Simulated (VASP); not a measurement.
# WS₂, relaxation of the cell: which settings are enough?

WS₂, R3m (no. 160), 3 atoms in the cell. VdW-DF2; PAW potentials W_sv, S (PBE set). VASP 6.6.1. The cell is changed on purpose: volume scaled by 1.03.

Wanted: cell volume within 0.05 %; lattice lengths within 0.03 %; shortest distances from each atom, periodic images included within 0.002 Å.

What the run is for: cell; Accuracy asked: tight; Relaxation passes: 2.

## Plane-wave cutoff (eV)

| Plane-wave cutoff (eV) | Cell volume (Å³) | Lattice lengths, largest deviation against the largest value | Shortest distances from each atom, periodic images included, largest deviation (Å) | Time (s) |
|---|---|---|---|---|
| 260 | 58.36 | 2.5 % | 0.0035 | 1218 |
| 300 | 59.4 | 1.2 % | 0.0013 | 1784 |
| 340 | 59.98 | 0.45 % | 0.0003 | 1950 |
| 390 | 60.1 | 0.28 % | 0.0006 | 1664 |
| 460 | 60.23 | 0.099 % | 0.0002 | 2179 |
| 550 | 60.2 | 0.13 % | 0.0003 | 2639 |
| 690 (reference) | 60.3 | 0 % | 0.0000 | 3826 |

Chosen: 690; the next looser run is off by more than half of the tolerance, so convergence isn't shown beyond this value.

## The input

INCAR.step1:
```
SYSTEM = WS2
AGGAC    = 0.0          
ALGO     = Normal         ! electronic algorithm
EDIFF    = 1E-6           ! SCF threshold, eV
EDIFFG   = -0.005         ! ionic threshold
EFERMI   = MIDGAP       
ENCUT    = 690            ! plane-wave cutoff, eV
GGA      = ML             ! functional
GGA_COMPAT= .FALSE.      
IBRION   = 2              ! ionic algorithm
ISIF     = 3              ! what is computed and relaxed
ISMEAR   = 0              ! smearing method
KPAR     = 8            
LASPH    = .TRUE.         ! aspherical terms in the spheres
LCHARG   = .FALSE.        ! write CHGCAR
LREAL    = .FALSE.        ! projectors in reciprocal space
LUSE_VDW = .TRUE.       
LWAVE    = .FALSE.        ! write WAVECAR
NELM     = 120            ! most SCF steps
NELMIN   = 4            
NSW      = 80             ! ionic steps
POTIM    = 0.5            ! step
PREC     = Accurate       ! precision mode
SIGMA    = 0.03           ! smearing width, eV
ZAB_VDW  = -1.8867       
```

INCAR.step3, as INCAR.step1 but for:
```
- EDIFFG = -0.005
- IBRION = 2
- ISIF = 3
- NELMIN = 4
- NSW = 80
- POTIM = 0.5
+ ISIF = 2
```

KPOINTS:
```
Automatic mesh
0
Gamma
  7 7 7
  0 0 0
```

POSCAR.step1:
```
WS2
1.0
    1.5946346802      0.9206627619      6.2243604045
   -1.5946346802      0.9206627619      6.2243604045
    0.0000000000     -1.8413255237      6.2243604045
W S
1 2
Direct
    0.0000000000      0.0000000000      0.0000000000
    0.5810000000      0.5810000000      0.5810000000
    0.7503000000      0.7503000000      0.7503000000
```

Commands (each step's output is kept before the next begins):
```
cat potpaw_PBE.64/W_sv/POTCAR potpaw_PBE.64/S/POTCAR > POTCAR
cp INCAR.step1 INCAR
cp POSCAR.step1 POSCAR
mpirun -np 8 vasp_std > vasp.out
cp CONTCAR POSCAR
mpirun -np 8 vasp_std > vasp.out
cp CONTCAR POSCAR
cp INCAR.step3 INCAR
mpirun -np 8 vasp_std > vasp.out
```

The chosen input took VASP 6.6.1 3826 s on 8 cores (Intel Xeon 6975P-C (Granite Rapids)), a shared host.

## An input that fails: cell relaxed at a low cutoff

It runs to its end, but against the unchanged starting input it is off by 16 % in the cell volume, 9.4 % in the lattice lengths, 0.0505 Å in the shortest distances from each atom, periodic images included.

Changes against the starting input:
```
(all steps)
- PREC = Accurate
- NELM = 120
- ENCUT = 390
+ PREC = Low
+ NELM = 70
+ ENCUT = 180
```
